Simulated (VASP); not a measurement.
# CaPd (Pm-3m) in VASP: notebook

Runs on CaPd. Level: PBEsol. Tasks: relaxation of cell and atoms.

Program: VASP 6.6.1. These are calculated values, not measurements. Logs are shortened: lines on timing, memory, paths and dates and some standing lists are left out, and cuts for length are marked.

## Step 1: The cell of the first run

It takes space group Pm-3m (No. 221, cubic). The conventional cell has a = 3.467 Å, b = 3.467 Å, c = 3.467 Å, α = 90.00°, β = 90.00°, γ = 90.00°. Within 4.0 Å of Ca (site symmetry m-3m) lie 8 Pd at 3.00 Å and 6 Ca at 3.47 Å. Within 4.0 Å of Pd (site symmetry m-3m) lie 8 Ca at 3.00 Å and 6 Pd at 3.47 Å.

## Step 2: Relaxation of cell and atoms, PBEsol, target pressure 10 GPa, at which the enthalpy is minimised

File INCAR:

```
SYSTEM = CaPd
PREC = Accurate ; ENCUT = 600
EDIFF = 1E-7 ; ISMEAR = -1
SIGMA = 0.05 ; LREAL = .FALSE.
LASPH = .TRUE. ; NELM = 60
ALGO = Normal ; ISIF = 3
LWAVE = .FALSE. ; LCHARG = .FALSE.
GGA = PS ; IBRION = 2
NSW = 100 ; EDIFFG = -0.002
PSTRESS = 100.0
```

File KPOINTS:

```
Automatic mesh
0
G
  14 14 14
  0 0 0
```

File POSCAR:

```
CaPd
1.0
    3.4674664131      0.0000000000      0.0000000000
    0.0000000000      3.4674664131      0.0000000000
    0.0000000000      0.0000000000      3.4674664131
Ca Pd
1 1
Direct
    0.0000000000      0.0000000000      0.0000000000
    0.5000000000      0.5000000000      0.5000000000
```

Potentials or basis: VASP PAW PBE potentials, release 64 (Ca_sv, Pd).

The run is started by

```console
> cat potpaw_PBE.64/Ca_sv/POTCAR potpaw_PBE.64/Pd/POTCAR > POTCAR
> mpirun -np 1 vasp_std > vasp.out
```

OUTCAR:

```text
SYSTEM = CaPd
   PREC = Accurate
   ENCUT = 600
   EDIFF = 1E-7
   ISMEAR = -1
   LREAL = .FALSE.
   LASPH = .TRUE.
   NELM = 60
   ISIF = 3
   GGA = PS
   IBRION = 2
   NSW = 100
   EDIFFG = -0.002
   PSTRESS = 100.0

 ion  position               nearest neighbor table
   1  0.000  0.000  0.000-   2 3.00   2 3.00   2 3.00   2 3.00   2 3.00   2 3.00   2 3.00   2 3.00

   2  0.500  0.500  0.500-   1 3.00   1 3.00   1 3.00   1 3.00   1 3.00   1 3.00   1 3.00   1 3.00

  LATTYP: Found a simple cubic cell.
 ALAT       =     3.4674664131

  Lattice vectors:

 A1 = (   3.4674664131,   0.0000000000,   0.0000000000)
 A2 = (   0.0000000000,   3.4674664131,   0.0000000000)
 A3 = (   0.0000000000,   0.0000000000,   3.4674664131)

Analysis of symmetry for initial positions (statically):
=====================================================================
 Subroutine PRICEL returns:
 Original cell was already a primitive cell.

 Routine SETGRP: Setting up the symmetry group for a
 simple cubic supercell.

 Subroutine GETGRP returns: Found 48 space group operations
 (whereof 48 operations were pure point group operations)
 out of a pool of 48 trial point group operations.

The static configuration has the point symmetry O_h .

Analysis of symmetry for dynamics (positions and initial velocities):
=====================================================================
 Subroutine PRICEL returns:
 Original cell was already a primitive cell.

 Routine SETGRP: Setting up the symmetry group for a
 simple cubic supercell.

 Subroutine GETGRP returns: Found 48 space group operations
 (whereof 48 operations were pure point group operations)
 out of a pool of 48 trial point group operations.

The dynamic configuration has the point symmetry O_h .

 Subroutine INISYM returns: Found 48 space group operations
 (whereof 48 operations are pure point group operations),
 and found     1 'primitive' translations

----------------------------------------------------------------------------------------

                                     Primitive cell

  volume of cell :      41.6905

  direct lattice vectors                    reciprocal lattice vectors
     3.467466413  0.000000000  0.000000000     0.288395007  0.000000000  0.000000000
     0.000000000  3.467466413  0.000000000     0.000000000  0.288395007  0.000000000
     0.000000000  0.000000000  3.467466413     0.000000000  0.000000000  0.288395007

  length of vectors
     3.467466413  3.467466413  3.467466413     0.288395007  0.288395007  0.288395007

  position of ions in fractional coordinates (direct lattice)
     0.000000000  0.000000000  0.000000000
     0.500000000  0.500000000  0.500000000

  ion indices of the primitive-cell ions
   primitive index   ion index
                 1           1
                 2           2

----------------------------------------------------------------------------------------

 KPOINTS: Automatic mesh

Automatic generation of k-mesh.
 Grid dimensions read from file:
 generate k-points for:   14   14   14

 Generating k-lattice:

  Cartesian coordinates                     Fractional coordinates (reciprocal lattice)
     0.020599643  0.000000000  0.000000000     0.071428571  0.000000000  0.000000000
     0.000000000  0.020599643  0.000000000     0.000000000  0.071428571  0.000000000
     0.000000000  0.000000000  0.020599643     0.000000000  0.000000000  0.071428571

  Length of vectors
     0.020599643  0.020599643  0.020599643

  Shift w.r.t. Gamma in fractional coordinates (k-lattice)
     0.000000000  0.000000000  0.000000000

 Subroutine IBZKPT returns following result:
 ===========================================

 Found    120 irreducible k-points:

 Following reciprocal coordinates:
            Coordinates               Weight
  0.000000  0.000000  0.000000      1.000000
  0.071429  0.000000  0.000000      6.000000
  0.142857  0.000000  0.000000      6.000000
  0.214286  0.000000  0.000000      6.000000
  0.285714  0.000000  0.000000      6.000000
  0.357143  0.000000  0.000000      6.000000
[... 16 lines left out ...]
  0.285714  0.214286  0.000000     24.000000
  0.357143  0.214286  0.000000     24.000000
 [... further k-points ...]
   k-points           NKPTS =    120   k-points in BZ     NKDIM =    120   number of bands    NBANDS=     14
   number of dos      NEDOS =    301   number of ions     NIONS =      2
   total plane-waves  NPLWV =  21952
   dimension x,y,z NGX =    28 NGY =   28 NGZ =   28
   dimension x,y,z NGXF=    56 NGYF=   56 NGZF=   56
   ions per type =               1   1
   NGX,Y,Z   is equivalent  to a cutoff of  13.42, 13.42, 13.42 a.u.
   NGXF,Y,Z  is equivalent  to a cutoff of  26.85, 26.85, 26.85 a.u.
 SYSTEM =  CaPd
   PREC   = accura    normal or accurate (medium, high low for compatibility)
   ISTART =      0    job   : 0-new  1-cont  2-samecut
   ICHARG =      2    charge: 1-file 2-atom 10-const
   ISPIN  =      1    spin polarized calculation?
   LNONCOLLINEAR =      F non collinear calculations
   LSORBIT =      F    spin-orbit coupling
   LASPH  =      T    aspherical Exc in radial PAW
   ENCUT  =  600.0 eV  44.10 Ry    6.64 a.u.   6.93  6.93  6.93*2*pi/ulx,y,z
   NELM   =     60;   NELMIN=  2; NELMDL= -5     # of ELM steps
   EDIFF  = 0.1E-06   stopping-criterion for ELM
   LREAL  =      F    real-space projection
   EDIFFG = -.2E-02   stopping-criterion for IOM
   NSW    =    100    number of steps for IOM
   IBRION =      2    ionic relax: 0-MD 1-quasi-New 2-CG
   NFREE  =      1    steps in history (QN), initial steepest desc. (CG)
   ISIF   =      3    stress and relaxation
   ISYM   =      2    0-nonsym 1-usesym 2-fastsym
   POTIM  = 0.5000    time-step for ionic-motion
   TEBEG  =    0.0;   TEEND  =   0.0 temperature during run
   PSTRESS=  100.0 pullay stress
   NELECT =      20.0000    total number of electrons
   NUPDOWN=      -1.0000    fix difference up-down
   EMIN   =  10.00;   EMAX   =-10.00  energy-range for DOS
   EFERMI =   0.00;   METHOD = LEGACY
   ISMEAR =    -1;   SIGMA  =   0.05  broadening in eV -4-tet -1-fermi 0-gaus
   EFERMI_NEDOS =   21; number of points for ismear=-14 and -15
   IALGO  =     38    algorithm
   IMIX   =      4    mixing-type and parameters
     AMIX     =   0.40;   BMIX     =  1.00
     AMIX_MAG =   1.60;   BMIX_MAG =  1.00
  volume/ion in A,a.u.               =      20.85       140.67
  Fermi-wavevector in a.u.,A,eV,Ry     =   1.281561  2.421799 22.346184  1.642398
  Thomas-Fermi vector in A             =   2.413924
   LORBIT       =      0    0 simple, 1 ext, 2 COOP (PROOUT), +10 PAW based schemes
   GGA     = PS    functional components
   LHFCALC =     F    Hartree Fock is set to
   AEXX    =    0.0000 exact exchange contribution
   IVDW    =     0    specifies the selected vdW correction
   LEPSILON=     F    determine dielectric tensor
   LRPA    =     F    only Hartree local field effects (RPA)
 conjugate gradient relaxation of ions
 non-spin polarized calculation
  energy-cutoff  :      600.00
  volume of cell :       41.69
 maximum number of plane-waves:      1412
 NGX is ok and might be reduce to    28
   NGX = 13   NGY = 13   NGZ = 13

--------------------------------------- Ionic step        1  -------------------------------------------

 number of electron      20.0000004 magnetization

 Free energy of the ion-electron system (eV)
  ---------------------------------------------------
  ext. energy  EPLUGINS =         0.00000000
  ---------------------------------------------------
  free energy    TOTEN  =        -9.32004372 eV

  energy without entropy =       -9.31531991  energy(sigma->0) =       -9.31768181

------------------------ aborting loop because EDIFF is reached ----------------------------------------

  FORCE on cell =-STRESS in cart. coord.  units (eV):
  Direction    XX          YY          ZZ          XY          YZ          ZX
  --------------------------------------------------------------------------------------
  -------------------------------------------------------------------------------------
  Total        0.0311036      0.0311036      0.0311036     -0.0000000     -0.0000000      0.0000000
  in kB        1.1953196      1.1953196      1.1953196     -0.0000000     -0.0000000      0.0000000
  external PRESSURE =     -98.8046804 kB  Pullay stress =     100.0000000 kB
[... 175 lines left out ...]
  enthalpy is  TOTEN    =        -6.8756042128 eV   P V=        2.3146272269

--------------------------------------- Ionic step        6  -------------------------------------------

 number of electron      19.9999994 magnetization

 Free energy of the ion-electron system (eV)
  ---------------------------------------------------
  ext. energy  EPLUGINS =         0.00000000
  ---------------------------------------------------
  free energy    TOTEN  =        -9.18774737 eV

  energy without entropy =       -9.18319556  energy(sigma->0) =       -9.18547147

 E-fermi :   6.6582     XC(G=0): -11.4348

 val. band max:        6.6521523489   @ k =   0.5000   0.4286   0.2857
 cond. band min:       6.6767978313   @ k =   0.5000   0.4286   0.4286
 fundamental gap:      0.0246454825
 Fermi energy:         6.6582144338

 k-point     1 :       0.0000    0.0000    0.0000
  band No.  band energies     occupation
      1     -33.2696      2.00000
      2     -14.2614      2.00000
      3     -14.2614      2.00000
      4     -14.2614      2.00000
      5       0.9492      2.00000
      6       2.5921      2.00000
      7       2.5921      2.00000
      8       4.3416      2.00000
      9       4.3416      2.00000
     10       4.3416      2.00000
     11       9.8600      0.00000
     12       9.8600      0.00000
     13      13.0819      0.00000
     14      13.0819      0.00000
[... 375 lines left out ...]
 k-point    24 :       0.3571    0.2143    0.0000
  band No.  band energies     occupation
      1     -33.2199      2.00000
      2     -14.5962      2.00000
      3     -14.3959      2.00000
      4     -14.2239      2.00000
      5       2.7906      2.00000
      6       3.2376      2.00000
      7       3.7153      2.00000
      8       3.9528      2.00000
      9       4.2210      2.00000
     10       4.7038      2.00000
     11       8.1528      0.00000
     12       9.5216      0.00000
     13      10.1506      0.00000
     14      11.1825      0.00000

 [... further k-points ...]

------------------------ aborting loop because EDIFF is reached ----------------------------------------

  FORCE on cell =-STRESS in cart. coord.  units (eV):
  Direction    XX          YY          ZZ          XY          YZ          ZX
  --------------------------------------------------------------------------------------
  -------------------------------------------------------------------------------------
  Total        2.3124738      2.3124738      2.3124738      0.0000000      0.0000000      0.0000000
  in kB      100.0149113    100.0149113    100.0149113      0.0000000      0.0000000      0.0000000
  external PRESSURE =       0.0149113 kB  Pullay stress =     100.0000000 kB
[... 17 lines left out ...]
  FREE ENERGIE OF THE ION-ELECTRON SYSTEM (eV)
  ---------------------------------------------------
  free  energy   TOTEN  =        -9.1877473687 eV

  energy  without entropy=       -9.1831955643  energy(sigma->0) =       -9.18547147

  enthalpy is  TOTEN    =        -6.8756183373 eV   P V=        2.3121290314

 reached required accuracy - stopping structural energy minimisation
```

Run time: 4.7 min. Hardware: 1 thread of Oxide Virtual Turin-like, shared host; peak memory 0.22 GiB.

Results:

- Free energy: -9.1877 eV
- Relaxed volume: 18.52 Å³/atom
- Relaxed cell: a = 3.334 Å, b = 3.334 Å, c = 3.334 Å, α = 90.00°, β = 90.00°, γ = 90.00°
- Space group after relaxing (to 0.05 Å): Pm-3m (No. 221)
- Energy change on relaxing (the enthalpy is what falls): +66.1 meV/atom
- Ionic steps: 6
- Pressure after relaxing: 10.0 GPa
- Band gap on the k mesh: zero (band 10 reaches 6.97 eV, above the bottom of band 11 at 6.39 eV)

Step by step:
| step | energy change (eV) | largest force (eV/Å) | pressure (GPa) | volume (Å³) |
| --- | --- | --- | --- | --- |
| 1 | 0.0000 | 0.0000 | 0.12 | 41.69 |
| 2 | 0.3666 | 0.0000 | 18.96 | 34.41 |
| 3 | 0.1308 | 0.0000 | 9.93 | 37.07 |
| 4 | 0.1363 | 0.0000 | 10.18 | 36.98 |
| 5 | 0.1298 | 0.0000 | 9.89 | 37.08 |
| 6 | 0.1323 | 0.0000 | 10.00 | 37.04 |

Final structure:
```
CELL_PARAMETERS angstrom
3.33355 0.00000 0.00000
0.00000 3.33355 0.00000
0.00000 0.00000 3.33355
ATOMIC_POSITIONS crystal
Ca 0.00000 0.00000 0.00000
Pd 0.50000 0.50000 0.50000
```

Levels at points of the mesh, in eV from the Fermi level:
```
           k point  band 6  band 7  band 8  band 9  band 10  band 11  band 12  band 13  band 14
(0.00, 0.00, 0.00)   -4.07   -4.07   -2.32   -2.32    -2.32     3.20     3.20     6.42     6.42
(0.50, 0.00, 0.00)   -3.51   -2.58   -2.58   -2.12    -1.78    -0.16     2.13     3.65     3.65
(0.50, 0.50, 0.00)   -3.97   -3.00   -3.00   -1.59     0.26     1.75     1.75     3.73     5.86
(0.50, 0.50, 0.50)   -3.19   -3.19   -1.55   -1.55     0.18     0.18     0.18     5.50     7.18
```

Caveat: the cell is relaxed towards a set pressure, so the enthalpy falls and the energy may rise; the PAW data sets were made with another functional, which shifts forces and pressure a little.

## Step 3: Relaxation of cell and atoms, PBEsol, target pressure 15 GPa, at which the enthalpy is minimised

File INCAR:

```
PREC = Accurate ; ENCUT = 600
EDIFF = 1E-6 ; ISMEAR = -1
SIGMA = 0.05 ; LREAL = False
LASPH = True ; NELM = 60
ALGO = Normal ; ISIF = 3
LWAVE = False ; LCHARG = False
GGA = PS ; IBRION = 2
NSW = 100 ; EDIFFG = -0.002
PSTRESS = 150.0
```

File KPOINTS:

```
regular mesh
0
Gamma
  14 14 14
```

POSCAR is that of step 2.

Potentials or basis: VASP PAW PBE potentials, release 64 (Ca_sv, Pd).

The run is started by

```console
> cat potpaw_PBE.64/Ca_sv/POTCAR potpaw_PBE.64/Pd/POTCAR > POTCAR
> mpirun -np 1 vasp_std > vasp.out
```

Wall time 2.8 min (1 thread of Oxide Virtual Turin-like, shared host); peak memory 0.22 GiB.

It converged, with:

| Item | Value |
| --- | --- |
| Free energy | -9.0659 eV |
| Relaxed volume | 17.73 Å³/atom |
| Relaxed cell | a = 3.286 Å, b = 3.286 Å, c = 3.286 Å, α = 90.00°, β = 90.00°, γ = 90.00° |
| Space group after relaxing (to 0.05 Å) | Pm-3m (No. 221) |
| Energy change on relaxing (the enthalpy is what falls) | +127.1 meV/atom |
| Ionic steps | 5 |
| Pressure after relaxing | 15.0 GPa |
| Band gap on the k mesh | zero (band 10 reaches 7.41 eV, above the bottom of band 11 at 6.88 eV) |

The path:
| step | energy change (eV) | largest force (eV/Å) | pressure (GPa) | volume (Å³) |
| --- | --- | --- | --- | --- |
| 1 | 0.0000 | 0.0000 | 0.12 | 41.69 |
| 2 | 0.9249 | 0.0000 | 35.92 | 31.06 |
| 3 | 0.2454 | 0.0000 | 14.65 | 35.56 |
| 4 | 0.2562 | 0.0000 | 15.04 | 35.45 |
| 5 | 0.2542 | 0.0000 | 14.98 | 35.47 |

Final structure:
```
Ca Pd
1.0
     3.28562    0.00000    0.00000
     0.00000    3.28562    0.00000
     0.00000    0.00000    3.28562
Ca Pd
1 1
Cartesian
  3.2856 3.2856 0.0000
  1.6428 1.6428 1.6428
```

Levels at points of the mesh, in eV from the Fermi level:
| k point | band 6 | band 7 | band 8 | band 9 | band 10 | band 11 | band 12 | band 13 | band 14 |
| --- | --- | --- | --- | --- | --- | --- | --- | --- | --- |
| (0.00, 0.00, 0.00) | -4.31 | -4.31 | -2.43 | -2.43 | -2.43 | 3.25 | 3.25 | 6.60 | 6.60 |
| (0.50, 0.00, 0.00) | -3.69 | -2.69 | -2.69 | -2.22 | -1.82 | -0.08 | 2.06 | 3.68 | 3.68 |
| (0.50, 0.50, 0.00) | -4.16 | -3.16 | -3.16 | -1.64 | 0.28 | 1.86 | 1.86 | 3.82 | 6.03 |
| (0.50, 0.50, 0.50) | -3.31 | -3.31 | -1.60 | -1.60 | 0.08 | 0.08 | 0.08 | 5.79 | 7.38 |

Caveat: the cell is relaxed towards a set pressure, so the enthalpy falls and the energy may rise; the PAW data sets were made with another functional, which shifts forces and pressure a little.

## Step 4: Relaxation of cell and atoms, PBEsol

This run uses another cell than the first one, of 21.54 Å³/atom, 1.033 times its volume.

File INCAR:

```
PREC = Accurate
ENCUT = 600
EDIFF = 1E-6
ISMEAR = -1
SIGMA = 0.05
LREAL = F
LASPH = T
NELM = 80
ALGO = Normal
ISIF = 3
LWAVE = F
LCHARG = F
GGA = PS
IBRION = 2
NSW = 100
EDIFFG = -0.002
```

KPOINTS is that of step 3.

File POSCAR:

```
CaPd
1.0
    3.5056854800      0.0000000000      0.0000000000
    0.0000000000      3.5056854800      0.0000000000
    0.0000000000      0.0000000000      3.5056854800
Ca Pd
1 1
Direct
    0.0000000000      0.0000000000      0.0000000000
    0.5000000000      0.5000000000      0.5000000000
```

The run is started by

```console
> cat potpaw_PBE.64/Ca_sv/POTCAR potpaw_PBE.64/Pd/POTCAR > POTCAR
> mpirun -np 1 vasp_std > vasp.out
```

It took 2.2 min on 1 thread of Oxide Virtual Turin-like, shared host; peak memory 0.21 GiB.

The run converged. Its results:

```
Free energy                            : -9.3205 eV
Relaxed volume                         : 20.89 Å³/atom
Relaxed cell                           : a = 3.470 Å, b = 3.470 Å, c = 3.470 Å, α = 90.00°, β = 90.00°, γ = 90.00°
Space group after relaxing (to 0.05 Å) : Pm-3m (No. 221)
Energy gained by relaxing              : 3.9 meV/atom
Ionic steps                            : 3
Pressure after relaxing                : 0.0 GPa
Band gap on the k mesh                 : zero (band 10 reaches 5.93 eV, above the bottom of band 11 at 5.16 eV)
```

The path:
```
step  energy change (eV)  largest force (eV/Å)  pressure (GPa)  volume (Å³)
   1              0.0000                0.0000           -1.85        43.08
   2             -0.0075                0.0000            0.34        41.55
   3             -0.0078                0.0000            0.01        41.77
```

Final structure:
```
Ca Pd
1.0
     3.46974    0.00000    0.00000
     0.00000    3.46974    0.00000
     0.00000    0.00000    3.46974
Ca Pd
1 1
Direct
  0.00000 0.00000 0.00000
  0.50000 0.50000 0.50000
```

Levels at points of the mesh, in eV from the Fermi level:
| k point | band 6 | band 7 | band 8 | band 9 | band 10 | band 11 | band 12 | band 13 | band 14 |
| --- | --- | --- | --- | --- | --- | --- | --- | --- | --- |
| (0.00, 0.00, 0.00) | -3.47 | -3.47 | -2.05 | -2.05 | -2.05 | 3.06 | 3.06 | 5.93 | 5.93 |
| (0.50, 0.00, 0.00) | -3.02 | -2.30 | -2.30 | -1.89 | -1.67 | -0.32 | 2.25 | 3.54 | 3.54 |
| (0.50, 0.50, 0.00) | -3.45 | -2.60 | -2.60 | -1.45 | 0.21 | 1.49 | 1.49 | 3.45 | 5.40 |
| (0.50, 0.50, 0.50) | -2.87 | -2.87 | -1.42 | -1.42 | 0.39 | 0.39 | 0.39 | 4.76 | 6.61 |

Caveat: the PAW data sets were made with another functional, which shifts forces and pressure a little.

## Step 5: Overview

| cell | gap on the mesh (eV) | pressure (GPa) |
| --- | --- | --- |
| relaxed to 10 GPa from a = 3.467 Å, 2 atoms | none | 10.0 |
| relaxed to 15 GPa from a = 3.467 Å, 2 atoms | none | 15.0 |
| relaxed from a = 3.506 Å, 2 atoms | none | 0.0 |

Alike in all rows: task relaxation of cell and atoms; level PBEsol; potentials or basis VASP PAW PBE potentials, release 64 (Ca_sv, Pd); no spin polarisation; k mesh 14 × 14 × 14; cutoff (eV) 600; smearing fermi-dirac 0.05 eV.

Caveats: the PAW data sets were made with another functional, which shifts forces and pressure a little; the cell is relaxed towards a set pressure, so the enthalpy falls and the energy may rise (some runs).

Total energies depend on the potentials used, so only differences within one code and one set of settings carry meaning.
